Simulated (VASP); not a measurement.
# TaO2 (P4_2/mnm) in VASP: single point with PBEsol

Aim: the single point of TaO2 with PBEsol.

Program: VASP 6.6.1. These are calculated values, not measurements. Logs are shortened: lines on timing, memory, paths and dates and some standing lists are left out, and cuts for length are marked.

### Step 1. The cell of the first run

Symmetry: P4_2/mnm, No. 136, tetragonal system. Conventional cell: a = 4.950 Å, b = 4.950 Å, c = 2.850 Å, α = 90.00°, β = 90.00°, γ = 90.00°. Ta (site symmetry mmm) has 6 O at 2.01 to 2.06 Å within 2.7 Å. Within 2.7 Å of O (site symmetry m2m) lie 3 Ta at 2.01 to 2.06 Å.

### Step 2. Single point, PBEsol

File INCAR:

```
SYSTEM = TaO2
ALGO = Normal ; EDIFF = 1E-6
ENCUT = 520 ; GGA = PS
ISIF = 2 ; ISMEAR = 0
LASPH = .True. ; LCHARG = .False.
LREAL = .False. ; LWAVE = .False.
NBANDS = 32 ; NELM = 100
PREC = Accurate ; SIGMA = 0.15
```

File KPOINTS:

```
k-points
0
Gamma
  10 10 16
  0 0 0
```

File POSCAR:

```
TaO2
1.0
    4.9499332876      0.0000000000      0.0000000000
    0.0000000000      4.9499332876      0.0000000000
    0.0000000000      0.0000000000      2.8498735617
Ta O
2 4
Direct
    0.0000000000      0.0000000000      0.5000000000
    0.5000000000      0.5000000000      0.0000000000
    0.7134820449      0.2865179551      0.5000000000
    0.2865179551      0.7134820449      0.5000000000
    0.2134820449      0.2134820449      0.0000000000
    0.7865179551      0.7865179551      0.0000000000
```

Potentials or basis: VASP PAW PBE potentials, release 64 (Ta_pv, O).

On the command line:

```sh
cat potpaw_PBE.64/Ta_pv/POTCAR potpaw_PBE.64/O/POTCAR > POTCAR
mpirun -np 1 vasp_std > vasp.out
```

OUTCAR:

```text
SYSTEM = TaO2
   EDIFF = 1E-6
   ENCUT = 520
   GGA = PS
   ISIF = 2
   ISMEAR = 0
   LASPH = .True.
   LREAL = .False.
   NELM = 100
   PREC = Accurate

 ion  position               nearest neighbor table
   1  0.000  0.000  0.500-   3 2.01   4 2.01   5 2.06   6 2.06   5 2.06   6 2.06
   2  0.500  0.500  0.000-   5 2.01   6 2.01   3 2.06   4 2.06   3 2.06   4 2.06
   3  0.713  0.287  0.500-   1 2.01   2 2.06   2 2.06
   4  0.287  0.713  0.500-   1 2.01   2 2.06   2 2.06
   5  0.213  0.213  0.000-   2 2.01   1 2.06   1 2.06
   6  0.787  0.787  0.000-   2 2.01   1 2.06   1 2.06

  LATTYP: Found a simple tetragonal cell.
 ALAT       =     4.9499332876
 C/A-ratio  =     0.5757397921

  Lattice vectors:

 A1 = (   4.9499332876,   0.0000000000,   0.0000000000)
 A2 = (   0.0000000000,   4.9499332876,   0.0000000000)
 A3 = (   0.0000000000,   0.0000000000,   2.8498735617)

Analysis of symmetry for initial positions (statically):
=====================================================================
 Subroutine PRICEL returns:
 Original cell was already a primitive cell.

 Routine SETGRP: Setting up the symmetry group for a
 simple tetragonal supercell.

 Subroutine GETGRP returns: Found 16 space group operations
 (whereof  8 operations were pure point group operations)
 out of a pool of 16 trial point group operations.

The static configuration has the point symmetry D_2h.
 The point group associated with its full space group is D_4h.

Analysis of symmetry for dynamics (positions and initial velocities):
=====================================================================
 Subroutine PRICEL returns:
 Original cell was already a primitive cell.

 Routine SETGRP: Setting up the symmetry group for a
 simple tetragonal supercell.

 Subroutine GETGRP returns: Found 16 space group operations
 (whereof  8 operations were pure point group operations)
 out of a pool of 16 trial point group operations.

The dynamic configuration has the point symmetry D_2h.
 The point group associated with its full space group is D_4h.

 Subroutine INISYM returns: Found 16 space group operations
 (whereof  8 operations are pure point group operations),
 and found     1 'primitive' translations

----------------------------------------------------------------------------------------

                                     Primitive cell

  volume of cell :      69.8271

  direct lattice vectors                    reciprocal lattice vectors
     4.949933288  0.000000000  0.000000000     0.202022925  0.000000000  0.000000000
     0.000000000  4.949933288  0.000000000     0.000000000  0.202022925  0.000000000
     0.000000000  0.000000000  2.849873562     0.000000000  0.000000000  0.350892760

  length of vectors
     4.949933288  4.949933288  2.849873562     0.202022925  0.202022925  0.350892760

  position of ions in fractional coordinates (direct lattice)
     0.000000000  0.000000000  0.500000000
     0.500000000  0.500000000  0.000000000
     0.713482045  0.286517955  0.500000000
     0.286517955  0.713482045  0.500000000
     0.213482045  0.213482045  0.000000000
     0.786517955  0.786517955  0.000000000

  ion indices of the primitive-cell ions
   primitive index   ion index
                 1           1
                 2           2
                 3           3
                 4           4
                 5           5
                 6           6

----------------------------------------------------------------------------------------

 KPOINTS: k-points

Automatic generation of k-mesh.
 Grid dimensions read from file:
 generate k-points for:   10   10   16

 Generating k-lattice:

  Cartesian coordinates                     Fractional coordinates (reciprocal lattice)
     0.020202292  0.000000000  0.000000000     0.100000000  0.000000000  0.000000000
     0.000000000  0.020202292  0.000000000     0.000000000  0.100000000  0.000000000
     0.000000000  0.000000000  0.021930798     0.000000000  0.000000000  0.062500000

  Length of vectors
     0.020202292  0.020202292  0.021930798

  Shift w.r.t. Gamma in fractional coordinates (k-lattice)
     0.000000000  0.000000000  0.000000000

 Subroutine IBZKPT returns following result:
 ===========================================

 Found    189 irreducible k-points:

 Following reciprocal coordinates:
            Coordinates               Weight
  0.000000  0.000000  0.000000      1.000000
  0.100000  0.000000  0.000000      4.000000
  0.200000  0.000000  0.000000      4.000000
  0.300000  0.000000  0.000000      4.000000
  0.400000  0.000000  0.000000      4.000000
  0.500000  0.000000  0.000000      2.000000
[... 16 lines left out ...]
  0.100000  0.000000  0.062500      8.000000
  0.200000  0.000000  0.062500      8.000000
 [... further k-points ...]
   k-points           NKPTS =    189   k-points in BZ     NKDIM =    189   number of bands    NBANDS=     32
   number of dos      NEDOS =    301   number of ions     NIONS =      6
   total plane-waves  NPLWV =  38400
   dimension x,y,z NGX =    40 NGY =   40 NGZ =   24
   dimension x,y,z NGXF=    80 NGYF=   80 NGZF=   48
   ions per type =               2   4
   NGX,Y,Z   is equivalent  to a cutoff of  13.43, 13.43, 14.00 a.u.
   NGXF,Y,Z  is equivalent  to a cutoff of  26.87, 26.87, 28.00 a.u.
 SYSTEM =  TaO2
   PREC   = accura    normal or accurate (medium, high low for compatibility)
   ISTART =      0    job   : 0-new  1-cont  2-samecut
   ICHARG =      2    charge: 1-file 2-atom 10-const
   ISPIN  =      1    spin polarized calculation?
   LNONCOLLINEAR =      F non collinear calculations
   LSORBIT =      F    spin-orbit coupling
   LASPH  =      T    aspherical Exc in radial PAW
   ENCUT  =  520.0 eV  38.22 Ry    6.18 a.u.   9.20  9.20  5.30*2*pi/ulx,y,z
   NELM   =    100;   NELMIN=  2; NELMDL= -5     # of ELM steps
   EDIFF  = 0.1E-05   stopping-criterion for ELM
   LREAL  =      F    real-space projection
   EDIFFG = 0.1E-04   stopping-criterion for IOM
   NSW    =      0    number of steps for IOM
   IBRION =     -1    ionic relax: 0-MD 1-quasi-New 2-CG
   NFREE  =      0    steps in history (QN), initial steepest desc. (CG)
   ISIF   =      2    stress and relaxation
   ISYM   =      2    0-nonsym 1-usesym 2-fastsym
   POTIM  = 0.5000    time-step for ionic-motion
   TEBEG  =    0.0;   TEEND  =   0.0 temperature during run
   PSTRESS=    0.0 pullay stress
   NELECT =      46.0000    total number of electrons
   NUPDOWN=      -1.0000    fix difference up-down
   EMIN   =  10.00;   EMAX   =-10.00  energy-range for DOS
   EFERMI =   0.00;   METHOD = LEGACY
   ISMEAR =     0;   SIGMA  =   0.15  broadening in eV -4-tet -1-fermi 0-gaus
   EFERMI_NEDOS =   21; number of points for ismear=-14 and -15
   IALGO  =     38    algorithm
   IMIX   =      4    mixing-type and parameters
     AMIX     =   0.40;   BMIX     =  1.00
     AMIX_MAG =   1.60;   BMIX_MAG =  1.00
  volume/ion in A,a.u.               =      11.64        78.54
  Fermi-wavevector in a.u.,A,eV,Ry     =   1.424468  2.691854 27.607703  2.029109
  Thomas-Fermi vector in A             =   2.544956
   LORBIT       =      0    0 simple, 1 ext, 2 COOP (PROOUT), +10 PAW based schemes
   GGA     = PS    functional components
   LHFCALC =     F    Hartree Fock is set to
   AEXX    =    0.0000 exact exchange contribution
   IVDW    =     0    specifies the selected vdW correction
   LEPSILON=     F    determine dielectric tensor
   LRPA    =     F    only Hartree local field effects (RPA)
 non-spin polarized calculation
 Gauss-broadening in eV      SIGMA  =   0.15
  energy-cutoff  :      520.00
  volume of cell :       69.83
 maximum number of plane-waves:      1914
 NGX is ok and might be reduce to    40
   NGX = 19   NGY = 19   NGZ = 11

 number of electron      45.9999987 magnetization

 Free energy of the ion-electron system (eV)
  ---------------------------------------------------
  ext. energy  EPLUGINS =         0.00000000
  ---------------------------------------------------
  free energy    TOTEN  =       -61.77160369 eV

  energy without entropy =      -61.74720025  energy(sigma->0) =      -61.75940197

 E-fermi :   5.6106     XC(G=0): -11.7302

 val. band max:        5.6080154148   @ k =   0.3000   0.3000   0.3750
 cond. band min:       5.6124053562   @ k =   0.4000   0.0000   0.3125
 fundamental gap:      0.0043899414
 Fermi energy:         5.6105734423

 k-point     1 :       0.0000    0.0000    0.0000
  band No.  band energies     occupation
      1     -30.8343      2.00000
      2     -30.8343      2.00000
      3     -30.5235      2.00000
      4     -30.5235      2.00000
      5     -30.1507      2.00000
      6     -30.1203      2.00000
[... 24 lines left out ...]
     31      11.9442      0.00000
     32      11.9442      0.00000

 k-point     2 :       0.1000    0.0000    0.0000
  band No.  band energies     occupation
      1     -30.8317      2.00000
      2     -30.8315      2.00000
      3     -30.5267      2.00000
      4     -30.5266      2.00000
      5     -30.1500      2.00000
      6     -30.1210      2.00000
[... 24 lines left out ...]
     31      11.8732      0.00000
     32      11.8836      0.00000

 k-point     3 :       0.2000    0.0000    0.0000
  band No.  band energies     occupation
      1     -30.8245      2.00000
      2     -30.8240      2.00000
      3     -30.5355      2.00000
      4     -30.5349      2.00000
      5     -30.1478      2.00000
      6     -30.1232      2.00000
[... 24 lines left out ...]
     31      11.6820      0.00000
     32      11.7161      0.00000

 k-point     4 :       0.3000    0.0000    0.0000
  band No.  band energies     occupation
      1     -30.8149      2.00000
      2     -30.8142      2.00000
      3     -30.5468      2.00000
      4     -30.5460      2.00000
      5     -30.1444      2.00000
      6     -30.1266      2.00000
[... 654 lines left out ...]
     31      11.8976      0.00000
     32      11.8976      0.00000

 k-point    23 :       0.1000    0.0000    0.0625
  band No.  band energies     occupation
      1     -30.8267      2.00000
      2     -30.8266      2.00000
      3     -30.5205      2.00000
      4     -30.5203      2.00000
      5     -30.1897      2.00000
      6     -30.1617      2.00000
[... 24 lines left out ...]
     31      11.8246      0.00000
     32      11.8275      0.00000

 k-point    24 :       0.2000    0.0000    0.0625
  band No.  band energies     occupation
      1     -30.8200      2.00000
      2     -30.8195      2.00000
      3     -30.5289      2.00000
      4     -30.5283      2.00000
      5     -30.1875      2.00000
      6     -30.1637      2.00000
[... 24 lines left out ...]
     31      11.6279      0.00000
     32      11.6303      0.00000

 [... further k-points ...]
[... 5 lines left out ...]
  --------------------------------------------------------------------------------------
  -------------------------------------------------------------------------------------
  Total        0.3819844      0.3819844      0.5122456      0.0000000      0.0000000      0.0000000
  in kB        8.7645967      8.7645967     11.7534284      0.0000000      0.0000000      0.0000000
  external PRESSURE =       9.7608740 kB  Pullay stress =       0.0000000 kB

 VOLUME and BASIS-vectors are now :
 -----------------------------------------------------------------------------
  energy-cutoff  :      520.00
  volume of cell :       69.83
      direct lattice vectors                 reciprocal lattice vectors
     4.949933288  0.000000000  0.000000000     0.202022925  0.000000000  0.000000000
     0.000000000  4.949933288  0.000000000     0.000000000  0.202022925  0.000000000
     0.000000000  0.000000000  2.849873562     0.000000000  0.000000000  0.350892760

 POSITION                                       TOTAL-FORCE (eV/Angst)
 -----------------------------------------------------------------------------------
      0.00000      0.00000      1.42494         0.000000      0.000000     -0.000000
      2.47497      2.47497      0.00000         0.000000      0.000000     -0.000000
      3.53169      1.41824      1.42494        -0.005244      0.005244     -0.000000
      1.41824      3.53169      1.42494         0.005244     -0.005244     -0.000000
      1.05672      1.05672      0.00000        -0.005244     -0.005244      0.000000
      3.89321      3.89321      0.00000         0.005244      0.005244     -0.000000
 -----------------------------------------------------------------------------------
    total drift:                               -0.000000      0.000000     -0.000000

  FREE ENERGIE OF THE ION-ELECTRON SYSTEM (eV)
  ---------------------------------------------------
  free  energy   TOTEN  =       -61.7716036869 eV

  energy  without entropy=      -61.7472002501  energy(sigma->0) =      -61.75940197
```

It took 4.3 min on 1 thread of Intel Xeon 6975P-C, shared host; peak memory 0.44 GiB.

Results:

| Quantity | Value |
| --- | --- |
| Free energy | -61.7716 eV |
| Pressure | 1.0 GPa |
| Largest force | 0.007 eV/Å |
| Band gap on the k mesh | zero (band 23 reaches 6.77 eV, above the bottom of band 24 at 4.00 eV) |

Forces on the atoms (eV/Å):
```
Ta   0.000  0.000  0.000
Ta   0.000  0.000  0.000
O   -0.005  0.005  0.000
O    0.005 -0.005  0.000
O   -0.005 -0.005  0.000
O    0.005  0.005  0.000
```

Caveat: the PAW data sets were made with another functional, which shifts forces and pressure a little; spin-orbit coupling is left out, which moves the levels of the heavy elements.
